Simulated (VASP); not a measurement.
# Adsorption of HI on the (1 1 0) face of Mo, part 2 of 5

Does HI stick to the (1 1 0) face of Mo, and does it stay whole? The molecule starts over a hollow site, upright. The start is a cell from a database of measured crystal structures.

VASP 6.6.1, plane waves and PAW; the level of theory is named at each step.

So far. Step 2 (Surface relaxation): The run ended after 7 ionic steps, 0.528 eV below its first step, once the forces on the free atoms met EDIFFG = -0.03.

The database entry behind the starting cell differs from later determinations by our own check (0.1 to 0.3 % short, probably kX units), so it need not match the best structure at ambient conditions.

### Step 3. Vacuum level and density of states

Level of this step: PBEsol; plane waves and PAW (Mo) (VASP).

A static run writes the electrostatic potential without exchange and correlation (LVHAR), which is flat in the vacuum and gives the level to count from. The dipole correction cancels the field that unlike faces would set up across the vacuum.

Contents of INCAR:

```
SYSTEM = Mo
PREC = Normal
ENCUT = 300
EDIFF = 1E-06
NELM = 120
ISMEAR = 0
SIGMA = 0.1
LREAL = Auto
ALGO = Fast
GGA = PS
NBANDS = 64
LORBIT = 11
LWAVE = .FALSE.
LCHARG = .TRUE.
IDIPOL = 3
LDIPOL = .TRUE.
DIPOL = 0.5 0.5 0.386
LVHAR = .TRUE.
LVACPOTAV = .TRUE.
LELF = .TRUE.
NEDOS = 1500
```

Contents of POSCAR:

```
Mo
1.0
    5.4421036374      0.0000000000      0.0000000000
   -1.8140345458      5.1308645145      0.0000000000
    0.0000000000      0.0000000000     24.1690590130
Mo
12
Direct
    0.2500000000      0.2500000000      0.2991428000
    0.2500000000      0.7500000000      0.2991428000
    0.7500000000      0.2500000000      0.2991428000
    0.7500000000      0.7500000000      0.2991428000
    0.5000000000      0.5000000000      0.3859065282
    0.5000000000      0.0000000000      0.3859065282
    0.0000000000      0.5000000000      0.3859065282
    0.0000000000      0.0000000000      0.3859065282
    0.7500000000      0.7500000000      0.4725453506
    0.7500000000      0.2500000000      0.4725453506
    0.2500000000      0.7500000000      0.4725453506
    0.2500000000      0.2500000000      0.4725453506
```

Contents of KPOINTS:

```
Automatic mesh
0
Gamma
4 4 1
0 0 0
```

PAW data sets: Mo (PBE family, release 64).

The run is started by

```console
mpirun -np 4 vasp_std
```

The log of the run:

```text
[banner, memory and clock lines left out]
running    4 mpi-ranks, on    1 nodes
 distrk:  each k-point on    4 cores,    1 groups
 distr:  one band on    1 cores,    4 groups

 POSCAR found type information on POSCAR Mo
 POSCAR found :  1 types and      12 ions
 [... a notice as in an earlier step ...]

 LDA part: xc-table for (Slater+PW92), standard interpolation
 POSCAR, INCAR and KPOINTS ok, starting setup
 FFT: planning ... GRIDC
 FFT: planning ... GRID_SOFT
 FFT: planning ... GRID
 WAVECAR not read
 entering main loop
       N       E                     dE             d eps       ncg     rms          rms(c)
DAV:   1     0.277029356898E+03    0.27703E+03   -0.18811E+04   896   0.555E+02
DAV:   2    -0.105044454004E+03   -0.38207E+03   -0.34862E+03  1264   0.157E+02
DAV:   3    -0.140103811345E+03   -0.35059E+02   -0.32689E+02  1056   0.477E+01
DAV:   4    -0.141624073862E+03   -0.15203E+01   -0.14775E+01  1384   0.102E+01
DAV:   5    -0.141666388000E+03   -0.42314E-01   -0.42063E-01  1272   0.172E+00    0.505E+01
RMM:   6    -0.134907686213E+03    0.67587E+01   -0.21698E+01   944   0.112E+01    0.228E+01
RMM:   7    -0.142966531092E+03   -0.80588E+01   -0.37248E+01  1041   0.145E+01    0.231E+01
RMM:   8    -0.131055287372E+03    0.11911E+02   -0.19667E+01   974   0.104E+01    0.489E+00
RMM:   9    -0.131324094462E+03   -0.26881E+00   -0.23209E+00  1072   0.386E+00    0.499E+00
RMM:  10    -0.130515484318E+03    0.80861E+00   -0.40199E-01  1039   0.154E+00    0.270E+00
RMM:  11    -0.130425608434E+03    0.89876E-01   -0.16605E-01  1046   0.932E-01    0.147E+00
RMM:  12    -0.130427347880E+03   -0.17394E-02   -0.12858E-01  1091   0.838E-01    0.778E-01
RMM:  13    -0.130410856602E+03    0.16491E-01   -0.28082E-02  1081   0.436E-01    0.294E-01
RMM:  14    -0.130410748059E+03    0.10854E-03   -0.10622E-02  1272   0.197E-01    0.181E-01
RMM:  15    -0.130411731162E+03   -0.98310E-03   -0.25149E-03  1190   0.112E-01    0.105E-01
RMM:  16    -0.130412801412E+03   -0.10702E-02   -0.30276E-03  1176   0.937E-02    0.101E-01
RMM:  17    -0.130413554940E+03   -0.75353E-03   -0.47956E-04  1197   0.507E-02    0.622E-02
RMM:  18    -0.130414158996E+03   -0.60406E-03   -0.18941E-04  1147   0.296E-02    0.240E-02
RMM:  19    -0.130414638294E+03   -0.47930E-03   -0.13816E-04  1146   0.231E-02    0.136E-02
RMM:  20    -0.130414877436E+03   -0.23914E-03   -0.32219E-05  1187   0.125E-02    0.443E-03
RMM:  21    -0.130414947208E+03   -0.69772E-04   -0.11534E-05  1128   0.540E-03    0.275E-03
RMM:  22    -0.130414978264E+03   -0.31056E-04   -0.28654E-06   797   0.300E-03    0.227E-03
RMM:  23    -0.130414985667E+03   -0.74038E-05   -0.74834E-07   665   0.197E-03    0.503E-04
RMM:  24    -0.130414991445E+03   -0.57771E-05   -0.41923E-07   608   0.141E-03    0.492E-04
RMM:  25    -0.130414992658E+03   -0.12134E-05   -0.17416E-07   486   0.948E-04    0.244E-04
RMM:  26    -0.130414993185E+03   -0.52731E-06   -0.96789E-08   437   0.805E-04
|                                                                             |
|           W    W    AA    RRRRR   N    N  II  N    N   GGGG   !!!           |
|           W    W   A  A   R    R  NN   N  II  NN   N  G    G  !!!           |
|           W    W  A    A  R    R  N N  N  II  N N  N  G       !!!           |
|           W WW W  AAAAAA  RRRRR   N  N N  II  N  N N  G  GGG   !            |
|           WW  WW  A    A  R   R   N   NN  II  N   NN  G    G                |
|           W    W  A    A  R    R  N    N  II  N    N   GGGG   !!!           |
|                                                                             |
|     Did not find any points to average over, which means that no vacuum     |
|     field-free region was found. Please increase the size of  your cell     |
|     in the dimension of the dipole correction to obtain accurate            |
|     workfunction values.                                                    |
|                                                                             |

   1 F= -.13041499E+03 E0= -.13039227E+03  d E =-.454491E-01
```

The job ended after 18 s (4 MPI ranks of Intel Xeon 6975P-C (Granite Rapids), shared host; peak memory 0.66 GiB).

Parts of OUTCAR (step 3):

```text
 Subroutine GETGRP returns: Found  4 space group operations
 (whereof  4 operations were pure point group operations)

The static configuration has the point symmetry C_2v.

 Found      7 irreducible k-points:

   k-points           NKPTS =      7   k-points in BZ     NKDIM =      7   number of bands    NBANDS=     64

   NELECT =      72.0000    total number of electrons

 dipolmoment           0.000000      0.000000     -0.000687 electrons x Angstroem

 E-fermi :  -1.5563

 k-point     1 :       0.0000    0.0000    0.0000
  band No.  band energies     occupation
    ...
     27      -2.6637      2.00000
     28      -2.6637      2.00000
     29      -2.6547      2.00000
     30      -1.8277      1.99988
     31      -1.7119      1.97224
     32      -1.3399      0.00221
     33      -1.3399      0.00221
     34      -1.2339      0.00001
     35      -0.7093      0.00000
     36      -0.2612      0.00000
    ...

 k-point     2 :       0.2500    0.0000    0.0000
  band No.  band energies     occupation
    ...
     29      -2.2275      2.00000
     30      -2.2131      2.00000
     31      -2.1055      2.00000
     32      -1.9990      2.00000
     33      -1.9742      2.00000
     34      -1.5085      0.49905
     35      -1.4353      0.08702
     36      -1.1742      0.00000
     37      -1.0256      0.00000
     38      -0.9055      0.00000
    ...

  Total      -13.8092872    -15.4544049     -0.2902236     -2.3265478      0.0000000      0.0000000
  in kB      -32.7842119    -36.6898362     -0.6890111     -5.5233869      0.0000000      0.0000000
  external PRESSURE =     -23.3876864 kB  Pullay stress =       0.0000000 kB

 POSITION                                       TOTAL-FORCE (eV/Angst)
 -----------------------------------------------------------------------------------
      0.90702      1.28272      7.23000         0.000000     -0.000000     -0.003473
      0.00000      3.84815      7.23000        -0.000000      0.000000     -0.003473
      3.62807      1.28272      7.23000        -0.000000      0.000000     -0.003473
      2.72105      3.84815      7.23000         0.000000     -0.000000     -0.003473
      1.81403      2.56543      9.32700         0.000000     -0.000000     -0.022514
      2.72105      0.00000      9.32700         0.000000     -0.000000     -0.022514
     -0.90702      2.56543      9.32700         0.000000     -0.000000     -0.022514
      0.00000      0.00000      9.32700         0.000000     -0.000000     -0.022514
      2.72105      3.84815     11.42098        -0.000000      0.000000      0.025987
      3.62807      1.28272     11.42098         0.000000      0.000000      0.025987
      0.00000      3.84815     11.42098         0.000000      0.000000      0.025987
      0.90702      1.28272     11.42098        -0.000000     -0.000000      0.025987
 -----------------------------------------------------------------------------------
    total drift:                                0.000000      0.000000     -0.015203

  FREE ENERGIE OF THE ION-ELECTRON SYSTEM (eV)
  ---------------------------------------------------
  free  energy   TOTEN  =      -130.4149931853 eV

  energy  without entropy=     -130.3695440625  energy(sigma->0) =     -130.39226862

 vacuum level on the upper side and lower side of the slab         3.262         3.267

 total charge
# of ion       s       p       d       tot
------------------------------------------
    1        0.515   0.420   4.343   5.278
    2        0.515   0.420   4.343   5.278
    3        0.515   0.420   4.343   5.278
    4        0.515   0.420   4.343   5.278
    5        0.546   0.601   4.455   5.601
    6        0.546   0.601   4.455   5.601
    7        0.546   0.601   4.455   5.601
    8        0.546   0.601   4.455   5.601
    9        0.515   0.421   4.345   5.281
   10        0.515   0.421   4.345   5.281
   11        0.515   0.421   4.345   5.281
   12        0.515   0.421   4.345   5.281
--------------------------------------------------
tot          6.304   5.768  52.567  64.639

[... 5 parts as in an earlier step ...]

[... 6 further parts left out ...]
```

Numbers from this step:

| Item | Value |
| --- | --- |
| electronic cycles | 26 |
| DOS at the Fermi level | 8.825 states/eV/cell |
| dipole moment | 0, 0, -6.87e-4 e·Å |
| vacuum levels | 3.262, 3.267 eV |
| work functions of the upper and lower face | 4.818, 4.823 eV |

The density of states has structure finer than the step of the table below, so its rows give means over 0.5 eV, whole bins alone (the curve runs from -7.60 to 5.15 eV). Peaks (eV: height): total -2.83: 30.6, -1.21: 22.0, 1.85: 25.9, 2.77: 26.5; Mo s -5.12: 3.17, -4.51: 4.38, -4.08: 2.36, -3.72: 3.04; Mo p -2.83: 2.45, -1.21: 2.19, -0.67: 2.22, 0.55: 1.87; Mo d -2.85: 25.0, 1.27: 17.6, 1.85: 23.2, 2.77: 22.6.

The density of states by energy, zero at the Fermi level; means over each step; values in states/eV/cell:

```csv
energy (eV),total,Mo s,Mo p,Mo d
-7.0,0.00403,0.00308,1.2e-4,9.9e-5
-6.5,0.283,0.214,0.0110,0.00789
-6.0,1.46,1.05,0.109,0.0501
-5.5,1.04,0.440,0.0791,0.380
-5.0,8.42,2.00,0.482,5.09
-4.5,14.3,2.83,0.956,9.10
-4.0,12.6,1.85,0.959,8.59
-3.5,12.5,1.21,0.864,9.65
-3.0,23.3,0.674,1.75,19.5
-2.5,12.2,0.208,0.698,10.5
-2.0,11.5,0.212,0.805,9.66
-1.5,12.4,0.544,1.36,9.06
-1.0,14.1,0.573,1.32,10.1
-0.5,14.8,0.659,1.59,9.93
0.0,11.0,0.245,1.07,7.95
0.5,14.9,0.412,1.36,10.9
1.0,13.7,0.231,0.623,11.2
1.5,19.0,0.285,0.945,15.9
2.0,20.7,0.162,0.720,18.4
2.5,14.8,0.189,0.695,12.7
3.0,13.6,0.207,0.826,11.2
3.5,7.76,0.208,0.446,6.47
4.0,1.77,0.106,0.240,1.19
4.5,0.0249,8.9e-5,0.00964,0.00615
```

Zero at the Fermi level. The planar average of the electrostatic potential by height:

```csv
height (Å),planar average of the electrostatic potential (eV)
0,4.82
1,4.82
2,4.82
3,4.82
4,4.80
5,4.51
6,1.43
7,-9.80
8,-4.71
9,-9.70
10,-5.90
11,-8.37
12,-6.31
13,3.34
14,4.69
15,4.81
16,4.82
17,4.82
18,4.82
19,4.82
20,4.82
21,4.82
22,4.82
23,4.82
24,4.82
```

Density of states in the PAW spheres, an atom over height of the layer and energy from the Fermi level.

Ten even steps from '_' (0.00 states/eV) to '@' (2.16 states/eV), each cell a mean:
```
==--==
==::==
==::==
++::++
**::**
==::==
==--==
==::==
######
++@@++
--++--
--++--
--##--
--**--
..==..
______
______
______
______
______
______
______
```
Columns: height of the layer (Å) from 7.2 to 11.4; rows upwards: energy from the Fermi level (eV) from -7.9 to 0.5.

ELF in the ca plane at fractional y = 0.250, with atoms of Mo within 0.2 Å of it. It is the smooth field of the valence electrons, not physical close to the nuclei.

Ten even steps from '0' (0.00) to '9' (0.49), each cell a mean:
```
00000000000012456666569877897566666532101500
00000000030001222322248976885322322211000200
00000000040001111100027987984000011110000000
00000000000000111000027988983000011100000000
00000000000001112210137977884101121111002000
00000000010012344555458876896445544321000000
00000000000013578887789877899778887632100000
00000000000012456666569877897566666532101500
00000000030001222322248976885322322211000200
00000000040001111100027987984000011110000000
00000000000000111000027988983000011100000000
00000000000001112210137977884101121111002000
00000000010012344555458876896445544321000000
00000000000013578887789877899778887632100000
```
Columns run along c (16.0 Å, from fractional 0.02 to 0.68 of the cell), rows up along a (5.4 Å). Atoms in or near the plane, at fractional coordinates: Mo at (0.30, 0.25), Mo at (0.30, 0.75), Mo at (0.47, 0.75), Mo at (0.47, 0.25).

Electrostatic potential energy in the ca plane at fractional y = 0.250, with atoms of Mo within 0.2 Å of it. With pseudopotentials it is smooth inside the atoms' cores, unlike the true potential.

Ten even steps from '0' (-28 eV) to '9' (3 eV), each cell a mean:
```
99999999999999998755688777887656789999999999
99999999999999986422368877875322478999999999
99999999999999974100147888863000258999999999
99999999999999874100037888862000258999999999
99999999999999985200257888874101368999999999
99999999999999987544578777886444689999999999
99999999999999998777788777888777889999999999
99999999999999998755688777887656789999999999
99999999999999986422368877875322478999999999
99999999999999974100147888863000258999999999
99999999999999874100037888862000258999999999
99999999999999985200257888874101368999999999
99999999999999987544578777886444689999999999
99999999999999998777788777888777889999999999
```
Columns run along c (16.0 Å, from fractional 0.02 to 0.68 of the cell; values clipped at the 3rd and 97th percentile), rows up along a (5.4 Å). Atoms in or near the plane, at fractional coordinates: Mo at (0.30, 0.25), Mo at (0.30, 0.75), Mo at (0.47, 0.75), Mo at (0.47, 0.25).

Valence density in the ca plane at fractional y = 0.250, with atoms of Mo within 0.2 Å of it. It is the smooth field of the valence electrons, not physical close to the nuclei.

Ten even steps from '0' (0.0 e/Å³) to '9' (1.2 e/Å³), each cell a mean:
```
00000000000000001233222222222333210000000000
00000000000000001466432222223565310000000000
00000000000000002688642222234688510000000000
00000000000000003799642222234799620000000000
00000000000000002577532222224676410000000000
00000000000000001344322222222444210000000000
00000000000000001223222222222232110000000000
00000000000000001233222222222333210000000000
00000000000000001466432222223565310000000000
00000000000000002688642222234688510000000000
00000000000000003799642222234799620000000000
00000000000000002577532222224676410000000000
00000000000000001344322222222444210000000000
00000000000000001223222222222232110000000000
```
Columns run along c (16.0 Å, from fractional 0.02 to 0.68 of the cell), rows up along a (5.4 Å). Atoms in or near the plane, at fractional coordinates: Mo at (0.30, 0.25), Mo at (0.30, 0.75), Mo at (0.47, 0.75), Mo at (0.47, 0.25).

The map of layer states is cut here 0.5 eV above the Fermi level, so it leaves out the states above that.

The vacuum level lies 4.82 eV above the Fermi level at the upper face; both faces agree, as the slab has next to no dipole.

The program found no field-free point at its default tolerance, but its printed level agrees with the flat part of the planar average.

On this mesh the fine structure of the density of states is sampling noise, and high empty states may be cut by the number of bands.

(Continued in part 3 of 5.)

[Lines on the potential files, build, host, timing and source positions are cut from VASP's logs without a mark.]

[Logs are printed without paths, hosts, clocks, repeated set-up lines and the standing remarks that a program may print on its own settings, such as how far it seeks lower states.]

[Hosts, paths, dates, database ids (printed as entryN), source tags and the programs' standing remarks are cut or masked in the printed files.]

[Runs that stopped without an error message from VASP are left out.]

[In band tables of VASP the shares of atoms and orbitals are scaled to a sum of 1 inside the atoms' spheres.]
